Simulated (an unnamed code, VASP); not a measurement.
# Cross-check of CdCl2 between VASP and the unnamed code

Wanted: the spread between two codes on one cell, functional and k mesh. The structure shown is the end of the VASP relaxation below.

Main program and level: unnamed code; plane waves, with VASP 6.6.1 beside it; single point at PBEsol and band structure at PBEsol.

## 1. The structure

The cell holds 6 atoms: 4 Cl and 2 Cd. Its edges and angles: a = 3.850 Å, b = 3.850 Å, c = 23.730 Å, α = 90.0°, β = 90.0°, γ = 120.0°. It derives from CdCl2. As first built, before any earlier steps moved the atoms: kind sheets cut from a layered crystal; sheets 2. Vacuum lies along c.

Coordinates:

```xyz
6
Lattice="3.8500 0.0000 0.0000 -1.9250 3.3342 0.0000 0.0000 0.0000 23.7300" Properties=species:S:1:pos:R:3
Cl    0.0000    0.0000   16.1956
Cl    1.9250    1.1114   13.3669
Cl    0.0000    2.2228   10.3631
Cl    0.0000    0.0000    7.5344
Cd    0.0000    2.2228   14.7781
Cd    1.9250    1.1114    8.9519
```

## 2. VASP: relaxation, PBEsol

This run makes the geometry at which the two programs are then compared.

Lines of VASP's logs that name or quote its potential files are left out.

File INCAR:

```
SYSTEM = CdCl2
PREC = Normal
ENCUT = 300
EDIFF = 1E-05
NELM = 120
ISMEAR = 0
SIGMA = 0.05
LREAL = .FALSE.
ALGO = Fast
GGA = PS
NBANDS = 32
LORBIT = 11
LWAVE = .FALSE.
LCHARG = .FALSE.
KPAR = 2
IBRION = 2
NSW = 40
ISIF = 2
EDIFFG = -0.03
POTIM = 0.4
MAXMIX = 40
IDIPOL = 3
LDIPOL = .TRUE.
DIPOL = 0.5 0.5 0.5
```

File POSCAR:

```
CdCl2
1.0
    3.8500000000      0.0000000000      0.0000000000
   -1.9250000000      3.3341978050      0.0000000000
    0.0000000000      0.0000000000     23.7300000000
Cl Cd
4 2
Direct
    0.0000000000      0.0000000000      0.6839443740
    0.6666666670      0.3333333330      0.5613147910
    0.3333333330      0.6666666670      0.4386852090
    0.0000000000      0.0000000000      0.3160556260
    0.3333333330      0.6666666670      0.6226295830
    0.6666666670      0.3333333330      0.3773704170
```

File KPOINTS:

```
Automatic mesh
0
Gamma
9 9 1
0 0 0
```

The projector-augmented-wave data sets are Cl and Cd (PBE family, release 64).

Run with:

```bash
mpirun -np 2 vasp_std
```

Numbers of over 12 decimals in the logs are rounded to 6 here.

Output:

```text
[banner, memory and clock lines left out]
running    2 mpi-ranks, on    1 nodes
 distrk:  each k-point on    1 cores,    2 groups
 distr:  one band on    1 cores,    1 groups

 POSCAR found type information on POSCAR ClCd
 POSCAR found :  2 types and       6 ions
|                                                                             |
|               ----> ADVICE to this user running VASP <----                  |
|                                                                             |
|     You enforced a specific xc type in the INCAR file but a different       |
|     [... a line on the potential file left out ...]
|     I HOPE YOU KNOW WHAT YOU ARE DOING!                                     |
|                                                                             |

 LDA part: xc-table for (Slater+PW92), standard interpolation
 POSCAR, INCAR and KPOINTS ok, starting setup
 FFT: planning ... GRIDC
 FFT: planning ... GRID_SOFT
 FFT: planning ... GRID
 WAVECAR not read
 entering main loop
       N       E                     dE             d eps       ncg     rms          rms(c)
DAV:   1     0.330404564775E+03    0.33040E+03   -0.17302E+04   848   0.867E+02
DAV:   2     0.159771243432E+02   -0.31443E+03   -0.30626E+03  1016   0.254E+02
DAV:   3    -0.172713024187E+02   -0.33248E+02   -0.33088E+02   848   0.807E+01
DAV:   4    -0.179466954658E+02   -0.67539E+00   -0.67350E+00   912   0.129E+01
DAV:   5    -0.179629495625E+02   -0.16254E-01   -0.16249E-01   928   0.199E+00    0.113E+01
RMM:   6    -0.168913439343E+02    0.10716E+01   -0.22076E+00   768   0.660E+00    0.951E+00
RMM:   7    -0.168284612464E+02    0.62883E-01   -0.11382E+00   768   0.375E+00    0.265E+00
RMM:   8    -0.167974468083E+02    0.31014E-01   -0.10863E-01   768   0.165E+00    0.797E-01
RMM:   9    -0.167990061106E+02   -0.15593E-02   -0.30021E-02   768   0.807E-01    0.287E-01
RMM:  10    -0.167990207428E+02   -0.14632E-04   -0.27526E-03   771   0.308E-01    0.177E-01
RMM:  11    -0.167998253800E+02   -0.80464E-03   -0.25205E-03   768   0.226E-01    0.133E-01
RMM:  12    -0.167996370239E+02    0.18836E-03   -0.48695E-04   768   0.116E-01    0.442E-02
RMM:  13    -0.167996971924E+02   -0.60169E-04   -0.16611E-04   706   0.572E-02    0.177E-02
RMM:  14    -0.167998886144E+02   -0.19142E-03   -0.12919E-04   632   0.411E-02    0.132E-02
RMM:  15    -0.167999083014E+02   -0.19687E-04   -0.29904E-05   544   0.208E-02    0.182E-02
RMM:  16    -0.167999111020E+02   -0.28006E-05   -0.16090E-05   475   0.133E-02
   1 F= -.16799911E+02 E0= -.16799911E+02  d E =-.167999E+02
[...]
2 F= -.16807332E+02 E0= -.16807332E+02  d E =-.742110E-02
[...]
3 F= -.16814322E+02 E0= -.16814322E+02  d E =-.144106E-01
[...]
4 F= -.16817838E+02 E0= -.16817838E+02  d E =-.179267E-01
[...]
5 F= -.16818372E+02 E0= -.16818372E+02  d E =-.184609E-01
[...]
6 F= -.16818303E+02 E0= -.16818303E+02  d E =-.183918E-01
 curvature:  -2.12 expect dE=-0.441E-03 dE for cont linesearch -0.114E-04
 ZBRENT: accuracy reached
 trial: gam= 0.05048 g(F)=  0.208E-03 g(S)=  0.000E+00 ort =-0.211E-03 (trialstep = 0.171E+01)
 search vector abs. value=  0.208E-03
 bond charge predicted
       N       E                     dE             d eps       ncg     rms          rms(c)
DAV:   1    -0.168184807924E+02   -0.16902E-03   -0.23063E-01   848   0.227E+00    0.804E-02
RMM:   2    -0.168188858999E+02   -0.40511E-03   -0.23878E-03   768   0.244E-01    0.322E-01
RMM:   3    -0.168188938855E+02   -0.79857E-05   -0.12692E-03   768   0.160E-01    0.110E-01
RMM:   4    -0.168185388619E+02    0.35502E-03   -0.73910E-04   768   0.998E-02    0.112E-01
RMM:   5    -0.168185632907E+02   -0.24429E-04   -0.89343E-04   745   0.977E-02    0.142E-01
RMM:   6    -0.168185744572E+02   -0.11167E-04   -0.12329E-04   603   0.548E-02    0.125E-01
RMM:   7    -0.168185590945E+02    0.15363E-04   -0.15140E-05   458   0.218E-02    0.927E-02
RMM:   8    -0.168185407124E+02    0.18382E-04   -0.33158E-05   574   0.199E-02    0.725E-02
RMM:   9    -0.168185405459E+02    0.16647E-06   -0.60270E-05   589   0.243E-02
   7 F= -.16818541E+02 E0= -.16818541E+02  d E =-.237630E-03
 trial-energy change:   -0.000238  1 .order   -0.000232   -0.000337   -0.000128
 step:   2.7571(harm=  2.7571)  dis= 0.00544  next Energy=   -16.818575 (dE=-0.272E-03)
 reached required accuracy - stopping structural energy minimisation
```

From OUTCAR (step 2):

```text
ion  position               nearest neighbor table
   1  0.000  0.000  0.684-   5 2.66   5 2.66   5 2.66
   2  0.667  0.333  0.561-   5 2.66   5 2.66   5 2.66
   3  0.333  0.667  0.439-   6 2.66   6 2.66   6 2.66
   4  0.000  0.000  0.316-   6 2.66   6 2.66   6 2.66
   5  0.333  0.667  0.623-   1 2.66   1 2.66   1 2.66   2 2.66   2 2.66   2 2.66
   6  0.667  0.333  0.377-   4 2.66   4 2.66   4 2.66   3 2.66   3 2.66   3 2.66

  LATTYP: Found a hexagonal cell.
 ALAT       =     3.8500000000
 C/A-ratio  =     6.1636363636

 Subroutine GETGRP returns: Found 12 space group operations
 (whereof 12 operations were pure point group operations)

The static configuration has the point symmetry D_3d.

 Found     12 irreducible k-points:

   k-points           NKPTS =     12   k-points in BZ     NKDIM =     12   number of bands    NBANDS=     32

   dimension x,y,z NGX =    16 NGY =   16 NGZ =  108
   dimension x,y,z NGXF=    32 NGYF=   32 NGZF=  216

   ENCUT  =  300.0 eV  22.05 Ry    4.70 a.u.   5.44  5.44 33.51*2*pi/ulx,y,z

   NELECT =      52.0000    total number of electrons

 k-points in reciprocal lattice and weights: Automatic mesh
   0.00000000  0.00000000  0.00000000       0.012
   0.11111111 -0.00000000  0.00000000       0.074
   0.22222222  0.00000000  0.00000000       0.074
   0.33333333  0.00000000  0.00000000       0.074
   0.44444444  0.00000000  0.00000000       0.074
   0.11111111  0.11111111  0.00000000       0.074
   0.22222222  0.11111111  0.00000000       0.148
   0.33333333  0.11111111  0.00000000       0.148
   0.44444444  0.11111111  0.00000000       0.074
   0.22222222  0.22222222  0.00000000       0.074
   0.33333333  0.22222222  0.00000000       0.148
   0.33333333  0.33333333  0.00000000       0.025

 dipolmoment           0.000000      0.000000      0.000000 electrons x Angstroem

 average (electrostatic) potential at core
       1 -97.9095       2 -97.9390       3 -97.9390       4 -97.9095       5 -43.3460
       6 -43.3460

 E-fermi :  -4.0257

 k-point     1 :       0.0000    0.0000    0.0000
  band No.  band energies     occupation
    ...
     22      -4.6359      2.00000
     23      -4.3256      2.00000
     24      -4.3253      2.00000
     25      -4.2751      2.00000
     26      -4.2747      2.00000
     27      -0.5506      0.00000
     28      -0.0114      0.00000
     29       1.8299      0.00000
     30       1.8450      0.00000
     31       3.3454      0.00000
    ...

 k-point     2 :       0.1111   -0.0000    0.0000
  band No.  band energies     occupation
    ...
     22      -4.6653      2.00000
     23      -4.5512      2.00000
     24      -4.4746      2.00000
     25      -4.3431      2.00000
     26      -4.2812      2.00000
     27      -0.1755      0.00000
     28       0.2431      0.00000
     29       2.2313      0.00000
     30       2.2651      0.00000
     31       3.4649      0.00000
    ...

 k-point     3 :       0.2222    0.0000    0.0000
  band No.  band energies     occupation
    ...
     22      -4.9948      2.00000
     23      -4.8805      2.00000
     24      -4.4310      2.00000
     25      -4.3724      2.00000
     26      -4.2878      2.00000
     27       0.4966      0.00000
     28       0.6471      0.00000
     29       2.6817      0.00000
     30       2.9745      0.00000
     31       3.7435      0.00000
    ...

  Total       -0.4670403     -0.4670403     -0.0650397      0.0000000      0.0000000      0.0000000
  in kB       -2.4564908     -2.4564909     -0.3420892      0.0000000      0.0000000      0.0000000
  external PRESSURE =      -1.7516903 kB  Pullay stress =       0.0000000 kB

  energy-cutoff  :      300.00
  volume of cell :      304.61
      direct lattice vectors                 reciprocal lattice vectors
     3.850000000  0.000000000  0.000000000     0.259740260  0.149961109  0.000000000
    -1.925000000  3.334197805  0.000000000     0.000000000  0.299922218  0.000000000
     0.000000000  0.000000000 23.730000000     0.000000000  0.000000000  0.042140750

 POSITION                                       TOTAL-FORCE (eV/Angst)
 -----------------------------------------------------------------------------------
      0.00000      0.00000     16.19559        -0.000000     -0.000000      0.019089
      1.92500      1.11140     13.36688         0.000000     -0.000000      0.003763
     -0.00000      2.22280     10.36312        -0.000000      0.000000     -0.003763
      0.00000      0.00000      7.53441        -0.000000      0.000000     -0.019089
     -0.00000      2.22280     14.77811        -0.000000     -0.000000      0.021234
      1.92500      1.11140      8.95189        -0.000000      0.000000     -0.021234
 -----------------------------------------------------------------------------------
    total drift:                                0.000000     -0.000000      0.000000

  FREE ENERGIE OF THE ION-ELECTRON SYSTEM (eV)
  ---------------------------------------------------
  free  energy   TOTEN  =       -16.8185405459 eV

  energy  without entropy=      -16.8185405459  energy(sigma->0) =      -16.81854055

 reached required accuracy - stopping structural energy minimisation

 vacuum level on the upper side and lower side of the slab         3.365         3.365

 total charge
# of ion       s       p       d       tot
------------------------------------------
    1        1.593   3.486   0.000   5.079
    2        1.593   3.485   0.000   5.078
    3        1.593   3.485   0.000   5.078
    4        1.593   3.486   0.000   5.079
    5        0.337   0.249   9.588  10.175
    6        0.337   0.249   9.588  10.175
--------------------------------------------------
tot          7.046  14.440  19.177  40.663

[... 3 further parts left out ...]
```

## 3. The unnamed code: single point, PBEsol

The unnamed code runs on its default PAW (the set named soft_2) files.

The same cell, functional, mesh and smearing now go to the unnamed code, which takes its cutoff from its data sets.

File input.yaml:

```yaml
crystal:
  lattice:
    - [3.85, 0.0, 0.0]
    - [-1.925, 3.33419781, 0.0]
    - [0.0, 0.0, 23.73]
  atoms:
    - { symbol: Cl, position: [0.0, 0.0, 0.68249429] }
    - { symbol: Cl, position: [0.66666667, 0.33333333, 0.56329023] }
    - { symbol: Cl, position: [0.33333333, 0.66666667, 0.43670977] }
    - { symbol: Cl, position: [0.0, 0.0, 0.31750571] }
    - { symbol: Cd, position: [0.33333333, 0.66666667, 0.62276055] }
    - { symbol: Cd, position: [0.66666667, 0.33333333, 0.37723945] }
hamiltonian:
  xc: pbesol
  pseudopotentials: { kind: paw }
kpoints:
  mp_grid: { grid: [9, 9, 1] }
scf:
  occupations: { method: gaussian, width: 0.05 }
  n_extra_bands: 5
efield:
  axis: 3
  dipole_correction: true
  ramp_width: 0.04
output:
  forces: true
  eigenvalues: true
```

Run with:

```bash
dft run input.yaml --threads 4 --pin off --max-ram 9216MiB --backend cpu --events-out ev --progress --plain --runs-dir out
```

Output:

```text
scf.n_extra_bands = 5 over 34 filled bands (N_el = 68.0): the run solves 39 bands
Engine: dft, x86_64-unknown-linux-gnu
Pseudopotentials: kind: paw
Pseudopotential: Cl, paw, valence charge 7, recommended cutoff 420 eV (normal), Cl.paw
Pseudopotential: Cd, paw, valence charge 20, recommended cutoff 420 eV (normal), Cd.paw
Functional definition: PBEsol
  exchange = pbesol_x
  correlation = pbesol_c
Crystal: 6 atoms, lattice volume = 304.614 Å³
Basis set: ecut = 420 eV, 5971 PW (Γ), exchange–correlation on 54×54×320 points (8 copies of the dense FFT grid, shifted against one another)
Bands: 39, of which v1, the nominal top of the filled ones, is band 34 counted from 1 (33 counted from 0)
Symmetry: 6 space group operations
k-points: 12 of 81 (time reversal used)
Non-local potential: Cl, projectors of the file, l = 0: 2, l = 1: 2, l = 2: 2
Non-local potential: Cd, projectors of the file, l = 0: 3, l = 1: 2, l = 2: 2, l = 3: 1
PAW form: soft (Blöchl's): semilocal exchange-correlation on the pseudo side does not see the compensation charge
PAW frozen core: Cl, regenerated for the run's functional, and the local potential with it (the file was generated under x = pbe(κ = 0.804, μ = 0.219515), c = pbe(β = 0.066725))
PAW frozen core: Cd, regenerated for the run's functional, and the local potential with it (the file was generated under x = pbe(κ = 0.804, μ = 0.219515), c = pbe(β = 0.066725))
PAW one-centre angular grid: Cl, 110 points (default); XC on 64 Gauss nodes
PAW one-centre angular grid: Cd, 590 points (default); XC on 64 Gauss nodes
Initial density: superposition of atomic densities (neutral atoms: chi_scale 0, normalization atom), corrected by the library's trained network
Initial wavefunctions: pseudopotential atomic-orbital guess
Functional: x = pbesol(κ = 0.804, μ = 0.123457), c = pbesol(β = 0.046)
SCF iter   1: F=—  HF=-20617.879059 eV  |F-HF|=—  |Δ(HF+E_count)|=         —  Δρ=3.50e-3  dr2=4.73e-2  ethr=1.77e-3  p=0.000 e·Å  D=6.56e-14 V/Å  ΔV_dip=-0.00 eV  dr2_dipole=1.64e-10  V_vac-E_F(+/−)=6.14/6.14 eV  ⟨swp⟩=13.0  Hψ=2538  notcnv=0
efield: sawtooth ramp at fractional position 0.9800 (placed from the atoms, in the widest stretch of the axis that holds none; the zero of the levels goes with the place), width 0.0400; the density the first Hamiltonian is built on has a dipole p = 0.000 e·Å; the dipole correction subtracts the counter field D = 6.56e-14 V/Å, which shifts the + side's vacuum level by -0.00 eV against the − side's; the planar-averaged density in the ramp window peaks in size at 7.6e-6 e/Å³
preconditioner: auto → Resta (q_TF=auto, 2.125 Å⁻¹)  ε∞=2.8  [insulator: Δε(μ)=3.677 eV  Ē_g=11.590 eV  σ=0.050 eV  W_gap=1.00  n_scr=58 (ndim 8)  ℏωp=15.3 eV  f_vac=0.531  D(μ)=0.00/eV (n_scr^D=0)  ε∞_Penn≈2.8  vacuum switching on, ρ_ref=9.7e-3 e/Å³]
SCF iter   2: F=—  HF=-20617.866209 eV  |F-HF|=—  |Δ(HF+E_count)|=   1.28e-2  Δρ=1.23e-3  dr2=6.04e-3  ethr=6.96e-5  p=-0.000 e·Å  D=-9.79e-7 V/Å  ΔV_dip=0.00 eV  dr2_dipole=3.42e-10  V_vac-E_F(+/−)=6.13/6.13 eV  ⟨swp⟩=2.5  Hψ=913  notcnv=0  defer=12
SCF iter   3: F=—  HF=-20617.864917 eV  |F-HF|=—  |Δ(HF+E_count)|=   1.29e-3  Δρ=3.45e-4  dr2=2.96e-4  ethr=8.88e-6  p=0.000 e·Å  D=5.23e-6 V/Å  ΔV_dip=-0.00 eV  dr2_dipole=4.06e-10  V_vac-E_F(+/−)=6.10/6.10 eV  ⟨swp⟩=2.0  Hψ=613  notcnv=0  defer=12
SCF iter   4: F=—  HF=-20617.864942 eV  |F-HF|=—  |Δ(HF+E_count)|=   2.56e-5  Δρ=1.36e-4  dr2=5.60e-5  ethr=4.36e-7  p=-0.000 e·Å  D=-8.84e-7 V/Å  ΔV_dip=0.00 eV  dr2_dipole=6.72e-11  V_vac-E_F(+/−)=6.09/6.09 eV  ⟨swp⟩=2.0  Hψ=720  notcnv=0  defer=12
SCF iter   5: F=—  HF=-20617.865036 eV  |F-HF|=—  |Δ(HF+E_count)|=   9.33e-5  Δρ=2.48e-5  dr2=3.13e-6  ethr=8.23e-8  p=0.000 e·Å  D=4.17e-7 V/Å  ΔV_dip=-0.00 eV  dr2_dipole=1.92e-12  V_vac-E_F(+/−)=6.08/6.08 eV  ⟨swp⟩=2.2  Hψ=713  notcnv=0  defer=12
SCF iter   6: F=—  HF=-20617.865038 eV  |F-HF|=—  |Δ(HF+E_count)|=   2.61e-6  Δρ=7.76e-6  dr2=2.15e-7  ethr=4.60e-9  p=-0.000 e·Å  D=-4.59e-7 V/Å  ΔV_dip=0.00 eV  dr2_dipole=6.14e-12  V_vac-E_F(+/−)=6.08/6.08 eV  ⟨swp⟩=2.0  Hψ=768  notcnv=0  defer=12
SCF iter   7: F=-20617.865038 eV  HF=-20617.865038 eV  |F-HF|=3.82e-9  |Δ(HF+E_count)|=   8.02e-8  Δρ=1.39e-6  dr2=1.09e-8  ethr=1.47e-10  p=0.000 e·Å  D=5.83e-7 V/Å  ΔV_dip=-0.00 eV  dr2_dipole=9.59e-12  V_vac-E_F(+/−)=6.08/6.08 eV  ⟨swp⟩=14.2  Hψ=2103  notcnv=0
SCF 1 converged in 7 iterations: F = -20617.865038 eV  dr2 = 1.09e-8
  greatest PAW one-centre occupation: 1.000 electrons in one spin orbital (limit 2), on the Cd atom at site 5 (counted from 0), in its partial waves of l = 0
SCF converged after 7 iterations
Free energy (F): -20617.865038 eV
Harris-Foulkes:  -20617.865038 eV  (|F-HF|=3.82e-9)
Internal energy: -20617.865038 eV  (E = F + TS)
E sigma→0 (E₀):  -20617.865038 eV
Fermi energy:    -0.358938 eV
Dipole field:    D = -0.000003 V/Å  (p = -0.000005 e·Å, saw-weighted, corrected)
Work function:   Φ+ = 6.0804 eV   Φ− = 6.0803 eV
Levels:          The Fermi level and band energies are counted from a zero that moves with the ramp; work functions are not
--- Per-component energies (eV) ---
  E_band       = -1542.489800
  E_kinetic    = 1650.835711
  E_local      = -48757.500231  (includes V_loc(G=0)·N_el)
  E_nonlocal   = 193.107343
  E_hartree    = 23684.280388
  E_xc         = -771.744770
  E_vxc        = -923.469064  (∫ρ·V_xc dr)
  E_paw        = -10598.385836  (= ΣΔE_a)
  E_vpaw       = -1074.030478  (= ΣTr[D̂ρ^β])
  E_aug_tail   = 0.000399  (compensation charges beyond the density's cutoff)
  E_efield     = 0.000000  (sawtooth field / dipole correction)
  E_vefield    = 0.000000  (∫n·V_field dr)
  E_ewald      = 13980.544309
  E_core_change = 0.997648  (= ΣΔE_core)
  E_smearing   = -0.000000  (= −TS)
  E_closure    = 0.000000  (closes the sum)
  Σ components = -20617.865038   (vs F -20617.865038, Δ=0.00e0)
--- Forces (eV/Å), atoms counted from 1 ---
  atom   1  Cl     0.00000000    -0.00000000    -0.03238140
  atom   2  Cl     0.00000000     0.00000000     0.05372842
  atom   3  Cl     0.00000000    -0.00000000    -0.05372388
  atom   4  Cl    -0.00000000     0.00000000     0.03238657
  atom   5  Cd     0.00000000     0.00000000     0.02266841
  atom   6  Cd    -0.00000000    -0.00000000    -0.02267888
  max |Σ_I F_I| component: 7.55e-7 eV/Å
--- Band table (eV; the first three rows and the last of 12) ---
  k-point 0: bands = [... 30 lower, -2.2771, -2.2771, -2.2266, -2.2266, 1.5083, 2.0455, 3.8625, 3.8861, ... 1 higher]
  k-point 1: bands = [... 30 lower, -2.5044, -2.4296, -2.2957, -2.2340, 1.8827, 2.2998, 4.2634, 4.3035, ... 1 higher]
  k-point 2: bands = [... 30 lower, -2.8360, -2.3868, -2.3257, -2.2415, 2.5530, 2.7022, 4.7138, 5.0069, ... 1 higher]
  k-point 11: bands = [... 30 lower, -2.5842, -2.5104, -2.5104, -2.4311, 3.1803, 3.1803, 6.0991, 6.2738, ... 1 higher]
```

The job ended after 2.6 s (4 threads of Intel Xeon Platinum 8488C (Sapphire Rapids), shared host; peak memory 0.69 GiB; 9.3 s of CPU time).

The column dr2 measures how far the density is from self-consistency, as an energy; F and HF (Harris–Foulkes) agree once it is small.

## 4. Differences

Known differences besides the PAW data sets themselves: the data sets hold 68 valence electrons in the unnamed code (default PAW (the set named soft_2) files) and 52 in VASP; the cutoff is 420 eV in the unnamed code and 300 eV in VASP (PREC = Normal); the unnamed code makes its cores anew for this functional, VASP keeps those of its PBE data sets; VASP leaves aspherical gradient terms in its spheres out (LASPH is not set), the unnamed code keeps them. Total energies have different zeros and are not compared.

The two programs side by side:

```tsv
quantity	unnamed code	VASP	difference
gap on the k mesh (eV)	3.735	3.724	+0.011
```

At this near-relaxed geometry the largest component of a force difference is 51 meV/Å.

## 5. Further runs

The difference is large enough to ask for its cause, so further runs change the set-up of one program at a time, as the table lists.

```tsv
run	r.m.s. force difference (meV/Å)
as above	24
cores kept as stored, as VASP does, whose cores stay as stored	23
The unnamed code's larger PAW set (cutoff 900 eV)	23
norm-conserving potentials (cutoff 1388 eV)	22
```

Wall times of the further runs, in the table's order: the unnamed code 2.8 s, the unnamed code 12 s and the unnamed code 17 s, on 4 threads of Intel Xeon Platinum 8488C (Sapphire Rapids), shared host.

(Part 1 of 2 ends here.)

[Lines on the potential files, build, host, timing and source positions are cut from VASP's logs without a mark.]

[Logs are printed without paths, hosts, clocks, repeated set-up lines and the standing remarks that a program may print on its own settings, such as how far it seeks lower states.]

[Hosts, paths, dates, database ids (printed as entryN), source tags and the programs' standing remarks are cut or masked in the printed files.]
